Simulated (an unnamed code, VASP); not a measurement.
# LiBH4: VASP beside the unnamed code, part 2 of 2

Wanted: the spread between two codes on one cell, functional and k mesh. The cell is taken from a series of runs on this material, whose earlier steps may have relaxed, scaled, displaced or heated it; both programs get it as it stands.

VASP 6.6.1 and the unnamed code.

So far: The structure; the unnamed code: single point, HSE06 with D3(BJ).

**3. VASP: single point, HSE06 with D3(BJ)**

Level of this step: HSE06 with D3(BJ); plane waves and PAW (Li_sv, B, H) (VASP).

The same cell, functional and mesh now go to VASP, with its own data sets.

Lines of VASP's logs that name or quote its potential files are left out.

The run reads the wave functions of an earlier VASP run, which isn't shown here.

INCAR reads:

```
SYSTEM = LiBH4
PREC = Accurate
ENCUT = 650
EDIFF = 1E-06
NELM = 100
ISMEAR = 0
SIGMA = 0.01
LREAL = .FALSE.
ALGO = Normal
LHFCALC = .TRUE.
AEXX = 0.25
GGA = PE
HFSCREEN = 0.208
IVDW = 12
VDW_S6 = 1
VDW_S8 = 2.31
VDW_A1 = 0.383
VDW_A2 = 5.685
LASPH = .TRUE.
NBANDS = 22
PRECFOCK = Fast
LORBIT = 11
LWAVE = .FALSE.
LCHARG = .FALSE.
KPAR = 8
ISIF = 2
```

POSCAR reads:

```
LiBH4
1.0
    4.1715282786      0.0000000000      0.0000000000
   -2.0857641393      3.6126494618      0.0000000000
    0.0000000000      0.0000000000      7.0936211956
Li B H
2 2 8
Direct
    0.3333333333      0.6666666667      0.1032324665
    0.6666666667      0.3333333333      0.6032324665
    0.3333333333      0.6666666667      0.5375538929
    0.6666666667      0.3333333333      0.0375538929
    0.3333333333      0.6666666667      0.3668323669
    0.6666666667      0.3333333333      0.8668323669
    0.1751107099      0.3502214199      0.5957857546
    0.6497785801      0.8248892901      0.5957857546
    0.1751107099      0.8248892901      0.5957857546
    0.8248892901      0.6497785801      0.0957857546
    0.3502214199      0.1751107099      0.0957857546
    0.8248892901      0.1751107099      0.0957857546
```

KPOINTS reads:

```
Automatic mesh
0
Gamma
5 5 3
0 0 0
```

Potentials, in the order of the species: Li_sv, B and H (PBE family, release 64).

Started as:

```sh
$ mpirun -np 8 vasp_std
```

Numbers of over 12 decimals in the logs are rounded to 6 here.

The program printed:

```text
[banner, memory and clock lines left out]
running    8 mpi-ranks, on    1 nodes
 distrk:  each k-point on    1 cores,    8 groups
 distr:  one band on    1 cores,    1 groups

 POSCAR found type information on POSCAR LiB H
 POSCAR found :  3 types and      12 ions
|                                                                             |
|           W    W    AA    RRRRR   N    N  II  N    N   GGGG   !!!           |
|           W    W   A  A   R    R  NN   N  II  NN   N  G    G  !!!           |
|           W    W  A    A  R    R  N N  N  II  N N  N  G       !!!           |
|           W WW W  AAAAAA  RRRRR   N  N N  II  N  N N  G  GGG   !            |
|           WW  WW  A    A  R   R   N   NN  II  N   NN  G    G                |
|           W    W  A    A  R    R  N    N  II  N    N   GGGG   !!!           |
|                                                                             |
|     For optimal performance we recommend to set                             |
|       NCORE = 2 up to number-of-cores-per-socket                            |
|     NCORE specifies how many cores store one orbital (NPAR=cpu/NCORE).      |
|     This setting can greatly improve the performance of VASP for DFT.       |
|     The default, NCORE=1 might be grossly inefficient on modern             |
|     multi-core architectures or massively parallel machines. Do your        |
|     Unfortunately you need to use the default for GW and RPA                |
|     calculations (for HF NCORE is supported but not extensively tested      |
|     yet).                                                                   |
|                                                                             |

 LDA part: xc-table for (Slater+PW92), standard interpolation
 found WAVECAR, reading the header
 POSCAR, INCAR and KPOINTS ok, starting setup
 FFT: planning ... GRIDC
 FFT: planning ... GRID_SOFT
 FFT: planning ... GRID
 reading WAVECAR
 the WAVECAR file was read successfully
 initial charge from wavefunction
 entering main loop
       N       E                     dE             d eps       ncg     rms          rms(c)
DAV:   1    -0.539622798791E+02   -0.53962E+02   -0.35564E-01   464   0.420E+00    0.385E-01
DAV:   2    -0.539659780700E+02   -0.36982E-02   -0.18228E-02   636   0.702E-01    0.252E-01
DAV:   3    -0.539655647003E+02    0.41337E-03   -0.10406E-03   676   0.201E-01    0.144E-01
DAV:   4    -0.539654178404E+02    0.14686E-03   -0.15399E-04   570   0.697E-02    0.824E-02
DAV:   5    -0.539653781289E+02    0.39711E-04   -0.53219E-05   620   0.371E-02    0.485E-02
DAV:   6    -0.539653686864E+02    0.94425E-05   -0.12042E-05   614   0.194E-02    0.290E-02
DAV:   7    -0.539653673416E+02    0.13448E-05   -0.39215E-06   546   0.115E-02    0.175E-02
DAV:   8    -0.539653676896E+02   -0.34804E-06   -0.12719E-06   434   0.739E-03
   1 F= -.54810367E+02 E0= -.54810367E+02  d E =-.321536-168
```

OUTCAR, selected parts (step 3):

```text
ion  position               nearest neighbor table
   1  0.333  0.667  0.103-
   2  0.667  0.333  0.603-
   3  0.333  0.667  0.538-   5 1.21   7 1.22   8 1.22   9 1.22
   4  0.667  0.333  0.038-   6 1.21  10 1.22  11 1.22  12 1.22
   5  0.333  0.667  0.367-   3 1.21
   6  0.667  0.333  0.867-   4 1.21
   7  0.175  0.350  0.596-   3 1.22
   8  0.650  0.825  0.596-   3 1.22
   9  0.175  0.825  0.596-   3 1.22
  10  0.825  0.650  0.096-   4 1.22
  11  0.350  0.175  0.096-   4 1.22
  12  0.825  0.175  0.096-   4 1.22

  LATTYP: Found a hexagonal cell.
 ALAT       =     4.1715282786
 C/A-ratio  =     1.7004849834

 Subroutine GETGRP returns: Found 12 space group operations
 (whereof  6 operations were pure point group operations)

The static configuration has the point symmetry C_3v.
 The point group associated with its full space group is C_6v.

 Found     10 irreducible k-points:

   k-points           NKPTS =     10   k-points in BZ     NKDIM =     75   number of bands    NBANDS=     22

   dimension x,y,z NGX =    36 NGY =   36 NGZ =   60
   dimension x,y,z NGXF=    72 NGYF=   72 NGZF=  120

   ENCUT  =  650.0 eV  47.77 Ry    6.91 a.u.   8.67  8.67 14.75*2*pi/ulx,y,z

   NELECT =      20.0000    total number of electrons

 k-points in reciprocal lattice and weights: Automatic mesh
   0.00000000  0.00000000  0.00000000       0.013
   0.20000000  0.00000000  0.00000000       0.080
   0.40000000  0.00000000  0.00000000       0.080
   0.20000000  0.20000000  0.00000000       0.080
   0.40000000  0.20000000  0.00000000       0.080
   0.00000000  0.00000000  0.33333333       0.027
   0.20000000  0.00000000  0.33333333       0.160
   0.40000000  0.00000000  0.33333333       0.160
   0.20000000  0.20000000  0.33333333       0.160
   0.40000000  0.20000000  0.33333333       0.160

  exchange ACFDT corr.  =         0.00000000  see jH, gK, PRB 81, 115126

 average (electrostatic) potential at core
       1 -60.1776       2 -60.1776       3 -28.1777       4 -28.1777       5 -32.4018
       6 -32.4018       7 -32.6333       8 -32.6333       9 -32.6333      10 -32.6333
      11 -32.6333      12 -32.6333

 E-fermi :  -4.1943

 k-point     1 :       0.0000    0.0000    0.0000
  band No.  band energies     occupation
    ...
      6      -4.5171      2.00000
      7      -4.4154      2.00000
      8      -4.4154      2.00000
      9      -4.3890      2.00000
     10      -4.3890      2.00000
     11       4.2358      0.00000
     12       4.6140      0.00000
     13       5.4097      0.00000
     14       5.4097      0.00000
     15       5.5776      0.00000
    ...

 k-point     2 :       0.2000    0.0000    0.0000
  band No.  band energies     occupation
    ...
      6      -5.2973      2.00000
      7      -5.0043      2.00000
      8      -4.6925      2.00000
      9      -4.5182      2.00000
     10      -4.4923      2.00000
     11       4.3857      0.00000
     12       4.8085      0.00000
     13       5.2773      0.00000
     14       5.7434      0.00000
     15       6.2845      0.00000
    ...

 k-point     3 :       0.4000    0.0000    0.0000
  band No.  band energies     occupation
    ...
      6      -6.3732      2.00000
      7      -5.5892      2.00000
      8      -5.0186      2.00000
      9      -4.7224      2.00000
     10      -4.7018      2.00000
     11       3.8746      0.00000
     12       4.4229      0.00000
     13       5.6007      0.00000
     14       6.7272      0.00000
     15       6.8188      0.00000
    ...

 Edisp (eV)   -0.84500

  Total      -0.66519    -0.66519    -0.52042     0.00000     0.00000     0.00000
  in kB      -9.96941    -9.96941    -7.79971     0.00000     0.00000     0.00000
  external pressure =       -9.25 kB  Pullay stress =        0.00 kB

  energy-cutoff  :      650.00
  volume of cell :      106.90
      direct lattice vectors                 reciprocal lattice vectors
     4.171528279  0.000000000  0.000000000     0.239720298  0.138402578  0.000000000
    -2.085764139  3.612649462  0.000000000     0.000000000  0.276805157  0.000000000
     0.000000000  0.000000000  7.093621196     0.000000000  0.000000000  0.140971723

 POSITION                                       TOTAL-FORCE (eV/Angst)
 -----------------------------------------------------------------------------------
     -0.00000      2.40843      0.73229        -0.000000     -0.000000      0.025899
      2.08576      1.20422      4.27910         0.000000     -0.000000      0.025899
     -0.00000      2.40843      3.81320        -0.000000     -0.000000     -0.039567
      2.08576      1.20422      0.26639         0.000000     -0.000000     -0.039567
     -0.00000      2.40843      2.60217         0.000000     -0.000000      0.015078
      2.08576      1.20422      6.14898         0.000000     -0.000000      0.015078
     -0.00000      1.26523      4.22628         0.000000     -0.020310     -0.000470
      0.99005      2.98004      4.22628         0.017589      0.010155     -0.000470
     -0.99005      2.98004      4.22628        -0.017589      0.010155     -0.000470
      2.08576      2.34742      0.67947        -0.000000      0.020310     -0.000470
      1.09572      0.63261      0.67947        -0.017589     -0.010155     -0.000470
      3.07581      0.63261      0.67947         0.017589     -0.010155     -0.000470
 -----------------------------------------------------------------------------------
    total drift:                                0.000001      0.000001      0.000272

  FREE ENERGIE OF THE ION-ELECTRON SYSTEM (eV)
  ---------------------------------------------------
  free  energy   TOTEN  =       -54.8103670687 eV

  energy  without entropy=      -54.8103670687  energy(sigma->0) =      -54.81036707

 total charge
# of ion       s       p       d       tot
------------------------------------------
    1        2.007   0.039   0.000   2.046
    2        2.007   0.039   0.000   2.046
    3        0.699   1.439   0.000   2.139
    4        0.699   1.439   0.000   2.139
    5        0.631   0.017   0.000   0.648
    6        0.631   0.017   0.000   0.648
    7        0.617   0.020   0.000   0.637
    8        0.617   0.020   0.000   0.637
    9        0.617   0.020   0.000   0.637
   10        0.617   0.020   0.000   0.637
   11        0.617   0.020   0.000   0.637
   12        0.617   0.020   0.000   0.637
--------------------------------------------------
tot         10.377   3.111   0.000  13.488

[... 3 further parts left out ...]
```

The run ends at a pressure of -0.92 GPa, with forces up to 0.040 eV/Å.

**4. Differences**

Known differences besides the potentials themselves: exact exchange at q = 0 is treated differently, which shows on coarse meshes; VASP keeps PBE cores, the unnamed code makes them for the functional; fixed occupations in the unnamed code, narrow Gaussian smearing in VASP; the cutoff is 800 eV in the unnamed code and 650 eV in VASP; VASP takes a coarser grid for exact exchange (PRECFOCK = Fast). Total energies have different zeros and are not compared.

Both answers:

| quantity | unnamed code | VASP | difference |
| --- | --- | --- | --- |
| gap on the k mesh (eV) | 8.264 | 8.264 | 0.000 |

A gap on the mesh is an upper bound, since the band edges may lie between its points.

**5. Summary of results**

```yaml
difference_in_gap_on_the_k_mesh_single_point_hse06_with_d3_bj: 4.3e-4 eV
```

The difference in gap on the k mesh is 4.3e-4 eV (single point, HSE06 with D3(BJ)), within the 0.08 eV picked in this series as the mark of a large difference. How closely two codes agree says nothing of how well the functional describes the real material.

[Lines on the potential files, build, host, timing and source positions are cut from VASP's logs without a mark.]

[Logs are printed without paths, hosts, clocks, repeated set-up lines and the standing remarks that a program may print on its own settings, such as how far it seeks lower states.]

[Hosts, paths, dates, database ids (printed as entryN), source tags and the programs' standing remarks are cut or masked in the printed files.]

[VASP runs that did not converge can be left out without a line of their own.]
